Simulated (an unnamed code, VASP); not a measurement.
## BaO in two plane-wave programs

Aim: how closely do two programs agree when they are given the same cell, functional and k mesh? The cell is taken from a series of runs on this material, whose earlier steps may have relaxed, scaled, displaced or heated it; both programs get it as it stands.

Main program and level: unnamed code; plane waves, with VASP 6.6.1 beside it; PBEsol with D3(BJ).

### Step 1. The starting structure

The structure is cubic, space group Fm-3m (No. 225). Conventional cell: a = 5.581 Å, b = 5.581 Å, c = 5.581 Å, α = 90.00°, β = 90.00°, γ = 90.00°. Ba has 6 O at 2.79 Å nearest. Nearest to O lie 6 Ba at 2.79 Å. Farther neighbours and most contacts between anions are not listed.

As a file:

```cif
data_structure
_symmetry_space_group_name_H-M 'Fm-3m'
_symmetry_Int_Tables_number 225
_cell_length_a 5.5808
_cell_length_b 5.5808
_cell_length_c 5.5808
_cell_angle_alpha 90.000
_cell_angle_beta 90.000
_cell_angle_gamma 90.000
_cell_volume 173.81
loop_
_atom_site_label
_atom_site_type_symbol
_atom_site_symmetry_multiplicity
_atom_site_Wyckoff_symbol
_atom_site_fract_x
_atom_site_fract_y
_atom_site_fract_z
_atom_site_occupancy
Ba1 Ba 4 a 0.00000 0.00000 0.00000 1
O1 O 4 b 0.50000 0.00000 0.00000 1
```

### Step 2. VASP: relaxation of cell and atoms, PBEsol with D3(BJ)

The relaxed volume is the usual yardstick between codes: in a stiff, nearly cubic crystal its relative difference is about their pressure difference at one cell divided by the bulk modulus.

Lines of VASP's logs that name or quote its potential files are left out.

Contents of INCAR:

```
SYSTEM = BaO
ALGO     = Normal         ! electronic algorithm
EDIFF    = 1E-7           ! SCF threshold, eV
EDIFFG   = -0.005         ! ionic threshold
ENCUT    = 600            ! plane-wave cutoff, eV
GGA      = PS             ! functional
IBRION   = 2              ! ionic algorithm
ISIF     = 3              ! what is computed and relaxed
ISMEAR   = 0              ! smearing method
IVDW     = 12             ! dispersion correction
LASPH    = .True.         ! aspherical terms in the spheres
LCHARG   = .False.        ! write CHGCAR
LREAL    = .False.        ! projectors in reciprocal space
LWAVE    = .False.        ! write WAVECAR
NELM     = 100            ! most SCF steps
NSW      = 80             ! ionic steps
PREC     = Accurate       ! precision mode
SIGMA    = 0.02           ! smearing width, eV
```

Contents of POSCAR:

```
BaO
1.0
    0.0000000000      2.7903917095      2.7903917095
    2.7903917095      0.0000000000      2.7903917095
    2.7903917095      2.7903917095      0.0000000000
Ba O
1 1
Direct
    0.0000000000      0.0000000000      0.0000000000
    0.5000000000      0.5000000000      0.5000000000
```

Contents of KPOINTS:

```
k-points
0
Gamma
  8 8 8
  0 0 0
```

The projector-augmented-wave data sets are Ba_sv and O (PBE family, release 64).

The run is started by

```console
$ mpirun -np 1 vasp_std > vasp.out
```

Numbers of over 12 decimals in the logs are rounded to 6 here.

Output:

```text
[banner, memory and clock lines left out]
POSCAR found type information on POSCAR BaO
 POSCAR found :  2 types and       2 ions
|                                                                             |
|                                                                             |
|     You enforced a specific xc type in the INCAR file but a different       |
|     [... a line on the potential file left out ...]
|     I HOPE YOU KNOW WHAT YOU ARE DOING!                                     |
|                                                                             |

 LDA part: xc-table for (Slater+PW92), standard interpolation
 POSCAR, INCAR and KPOINTS ok, starting setup
 FFT: planning ... GRIDC
 FFT: planning ... GRID_SOFT
 FFT: planning ... GRID
 WAVECAR not read
 entering main loop
N       E                     dE             d eps       ncg     rms          rms(c)
DAV:   1     0.956612238560E+02    0.95661E+02   -0.86859E+03   696   0.138E+03
DAV:   2    -0.102207235777E+02   -0.10588E+03   -0.95545E+02  1060   0.238E+02
DAV:   3    -0.146772458927E+02   -0.44565E+01   -0.44218E+01   892   0.537E+01
DAV:   4    -0.147453040250E+02   -0.68058E-01   -0.68028E-01   860   0.657E+00
DAV:   5    -0.147469158520E+02   -0.16118E-02   -0.16118E-02   876   0.775E-01    0.893E+00
DAV:   6    -0.126502362879E+02    0.20967E+01   -0.12054E+01   808   0.253E+01    0.639E+00
DAV:   7    -0.124293901968E+02    0.22085E+00   -0.10650E+00   804   0.851E+00    0.213E+00
DAV:   8    -0.123920822149E+02    0.37308E-01   -0.99800E-02   792   0.339E+00    0.486E-01
DAV:   9    -0.123945178582E+02   -0.24356E-02   -0.64952E-03   976   0.690E-01    0.171E-01
DAV:  10    -0.123952639522E+02   -0.74609E-03   -0.15947E-03   828   0.357E-01    0.556E-02
DAV:  11    -0.123951695117E+02    0.94440E-04   -0.23267E-04   892   0.141E-01    0.128E-02
DAV:  12    -0.123951767979E+02   -0.72861E-05   -0.25003E-05   796   0.450E-02    0.851E-03
DAV:  13    -0.123951745736E+02    0.22243E-05   -0.10191E-05   872   0.233E-02    0.416E-03
DAV:  14    -0.123951746378E+02   -0.64268E-07   -0.94603E-07   800   0.859E-03
   1 F= -.12898781E+02 E0= -.12898781E+02  d E =-.128988E+02
       N       E                     dE             d eps       ncg     rms          rms(c)
DAV:   1    -0.130004133627E+02   -0.60524E+00   -0.14772E+01   744   0.366E+01    0.593E+00
DAV:   2    -0.125133552937E+02    0.48706E+00   -0.23991E+00   720   0.126E+01    0.186E+00
DAV:   3    -0.123967035268E+02    0.11665E+00   -0.31611E-01   760   0.533E+00    0.890E-01
DAV:   4    -0.123738522430E+02    0.22851E-01   -0.14506E-01  1008   0.296E+00    0.313E-01
DAV:   5    -0.123739968198E+02   -0.14458E-03   -0.88579E-04   828   0.327E-01    0.302E-01
DAV:   6    -0.123757448000E+02   -0.17480E-02   -0.31808E-03   780   0.458E-01    0.108E-01
DAV:   7    -0.123761587769E+02   -0.41398E-03   -0.49981E-04   912   0.224E-01    0.152E-01
DAV:   8    -0.123760262092E+02    0.13257E-03   -0.42415E-04   768   0.178E-01    0.297E-02
DAV:   9    -0.123760197432E+02    0.64660E-05   -0.88216E-05   884   0.731E-02    0.114E-02
DAV:  10    -0.123760190684E+02    0.67483E-06   -0.89506E-06   804   0.278E-02    0.598E-03
DAV:  11    -0.123760188873E+02    0.18105E-06   -0.33502E-07   864   0.618E-03    0.583E-03
DAV:  12    -0.123760186351E+02    0.25219E-06   -0.60811E-07   748   0.750E-03    0.765E-04
DAV:  13    -0.123760186554E+02   -0.20329E-07   -0.22308E-08   372   0.132E-03
   2 F= -.12920944E+02 E0= -.12920944E+02  d E =-.221628E-01
       N       E                     dE             d eps       ncg     rms          rms(c)
DAV:   1    -0.124520098277E+02   -0.75991E-01   -0.13449E+00   744   0.109E+01    0.174E+00
DAV:   2    -0.124074874330E+02    0.44522E-01   -0.22670E-01   720   0.389E+00    0.544E-01
DAV:   3    -0.123971199138E+02    0.10368E-01   -0.28297E-02   792   0.157E+00    0.298E-01
DAV:   4    -0.123948010447E+02    0.23189E-02   -0.13564E-02   984   0.905E-01    0.833E-02
DAV:   5    -0.123948458953E+02   -0.44851E-04   -0.81533E-05   808   0.957E-02    0.661E-02
DAV:   6    -0.123949794065E+02   -0.13351E-03   -0.18029E-04   824   0.126E-01    0.261E-02
DAV:   7    -0.123949831644E+02   -0.37579E-05   -0.22165E-05   800   0.424E-02    0.956E-03
DAV:   8    -0.123949848040E+02   -0.16396E-05   -0.10936E-06   828   0.107E-02    0.242E-03
DAV:   9    -0.123949853241E+02   -0.52007E-06   -0.93881E-08   580   0.265E-03    0.231E-04
DAV:  10    -0.123949853708E+02   -0.46737E-07   -0.11386E-08   360   0.104E-03
   3 F= -.12926885E+02 E0= -.12926885E+02  d E =-.281038E-01
[... lines that VASP prints between these steps are left out, but for these:]
 reached required accuracy - stopping structural energy minimisation
```

Hardware: 1 MPI rank of an x86-64 processor (model not recorded), shared host.

From OUTCAR (step 2):

```text
 ion  position               nearest neighbor table
   1  0.000  0.000  0.000-   2 2.79   2 2.79   2 2.79   2 2.79   2 2.79   2 2.79
   2  0.500  0.500  0.500-   1 2.79   1 2.79   1 2.79   1 2.79   1 2.79   1 2.79

----------------------------------------------------------------------------------------

  volume of cell :      43.4536

  direct lattice vectors                    reciprocal lattice vectors
     0.000000000  2.790391710  2.790391710    -0.179186312  0.179186312  0.179186312
     2.790391710  0.000000000  2.790391710     0.179186312 -0.179186312  0.179186312
     2.790391710  2.790391710  0.000000000     0.179186312  0.179186312 -0.179186312

 Following reciprocal coordinates:
            Coordinates               Weight
  0.000000  0.000000  0.000000      1.000000
  0.125000  0.000000  0.000000      8.000000
  0.250000  0.000000  0.000000      8.000000
  0.375000  0.000000  0.000000      8.000000
  0.500000  0.000000  0.000000      4.000000
  0.125000  0.125000  0.000000      6.000000
  0.250000  0.125000  0.000000     24.000000
  0.375000  0.125000  0.000000     24.000000
  0.500000  0.125000  0.000000     24.000000
 -0.375000  0.125000  0.000000     24.000000
 -0.250000  0.125000  0.000000     24.000000
 -0.125000  0.125000  0.000000     12.000000
  0.250000  0.250000  0.000000      6.000000
  0.375000  0.250000  0.000000     24.000000
  0.500000  0.250000  0.000000     24.000000
 -0.375000  0.250000  0.000000     24.000000
 -0.250000  0.250000  0.000000     12.000000
  0.375000  0.375000  0.000000      6.000000
[...]
2     -13.8443      2.00000
      3      -8.7710      2.00000
      4      -8.6241      2.00000
      5      -8.5699      2.00000
      6       0.0681      2.00000
      7       0.4849      2.00000
      8       0.5001      2.00000
      9       6.6485      0.00000
     10       8.1930      0.00000
     11       9.3867      0.00000
     12      10.3257      0.00000

 k-point    10 :      -0.3750    0.1250    0.0000
  band No.  band energies     occupation
      1     -23.6348      2.00000
      2     -13.8185      2.00000
      3      -8.8392      2.00000
      4      -8.5594      2.00000
      5      -8.4905      2.00000
      6      -0.0174      2.00000
      7       0.3435      2.00000
      8       0.7871      2.00000
      9       6.7062      0.00000
     10       8.2260      0.00000
     11       8.8697      0.00000
     12       9.9747      0.00000

 k-point    11 :      -0.2500    0.1250    0.0000
  band No.  band energies     occupation
      1     -23.7219      2.00000
      2     -13.6227      2.00000
      3      -8.7614      2.00000
      4      -8.4642      2.00000
      5      -8.3999      2.00000
      6       0.1816      2.00000
      7       0.4785      2.00000
      8       1.1969      2.00000
      9       6.2422      0.00000
     10       7.7746      0.00000
     11       7.8442      0.00000
     12       8.8807      0.00000

 k-point    12 :      -0.1250    0.1250    0.0000
  band No.  band energies     occupation
      1     -23.8266      2.00000
      2     -13.3763      2.00000
      3      -8.5718      2.00000
      4      -8.3929      2.00000
      5      -8.3518      2.00000
      6       0.6270      2.00000
      7       0.8457      2.00000
      8       1.4306      2.00000
      9       6.1095      0.00000
     10       6.7619      0.00000
     11       7.0636      0.00000
     12       7.8210      0.00000

 [... further k-points ...]

------------------------ aborting loop because EDIFF is reached ----------------------------------------

 Edisp (eV)   -0.53190

 E8    (eV) :    -0.3977

  FORCE on cell =-STRESS in cart. coord.  units (eV):
  Direction    XX          YY          ZZ          XY          YZ          ZX
  --------------------------------------------------------------------------------------
  augment    -2.75493    -2.75493    -2.75493    -0.00002    -0.00002    -0.00002
  -------------------------------------------------------------------------------------
  Total       0.00046     0.00046     0.00046     0.00000     0.00000    -0.00000
  in kB       0.01785     0.01785     0.01785     0.00000     0.00000    -0.00000
  external pressure =        0.02 kB  Pullay stress =        0.00 kB

 VOLUME and BASIS-vectors are now :
 -----------------------------------------------------------------------------
  energy-cutoff  :      600.00
  volume of cell :       41.22
      direct lattice vectors                 reciprocal lattice vectors
     0.000000000  2.741751912  2.741751912    -0.182365150  0.182365150  0.182365150
     2.741751912  0.000000000  2.741751912     0.182365150 -0.182365150  0.182365150
     2.741751912  2.741751912 -0.000000000     0.182365150  0.182365150 -0.182365150

 POSITION                                       TOTAL-FORCE (eV/Angst)
 -----------------------------------------------------------------------------------
      0.00000      0.00000     -0.00000         0.000000     -0.000000     -0.000000
      2.74175      2.74175      2.74175        -0.000000      0.000000      0.000000
 -----------------------------------------------------------------------------------
    total drift:                                0.000000     -0.000000      0.000000

  FREE ENERGIE OF THE ION-ELECTRON SYSTEM (eV)
  ---------------------------------------------------
  free  energy   TOTEN  =       -12.9268848990 eV

  energy  without entropy=      -12.9268848990  energy(sigma->0) =      -12.92688490

 reached required accuracy - stopping structural energy minimisation

[... 12 further parts left out ...]
```

CONTCAR:

```
BaO
   1.00000000000000
     0.0000000000000000    2.7417519120878451    2.7417519120878451
     2.7417519120878451    0.0000000000000000    2.7417519120878451
     2.7417519120878451    2.7417519120878451   -0.0000000000000000
  Ba              O
     1     1
Direct
     0.0000000000000000    0.0000000000000000    0.0000000000000000
     0.5000000000000000    0.5000000000000000    0.5000000000000000
```

(Part 1 of 2 ends here.)

[Lines on the potential files, build, host, timing and source positions are cut from VASP's logs without a mark.]

[Logs are printed without paths, hosts, clocks, repeated set-up lines and the standing remarks that a program may print on its own settings, such as how far it seeks lower states.]

[Hosts, paths, dates, database ids (printed as entryN), source tags and the programs' standing remarks are cut or masked in the printed files.]

[VASP runs that did not converge can be left out without a line of their own.]
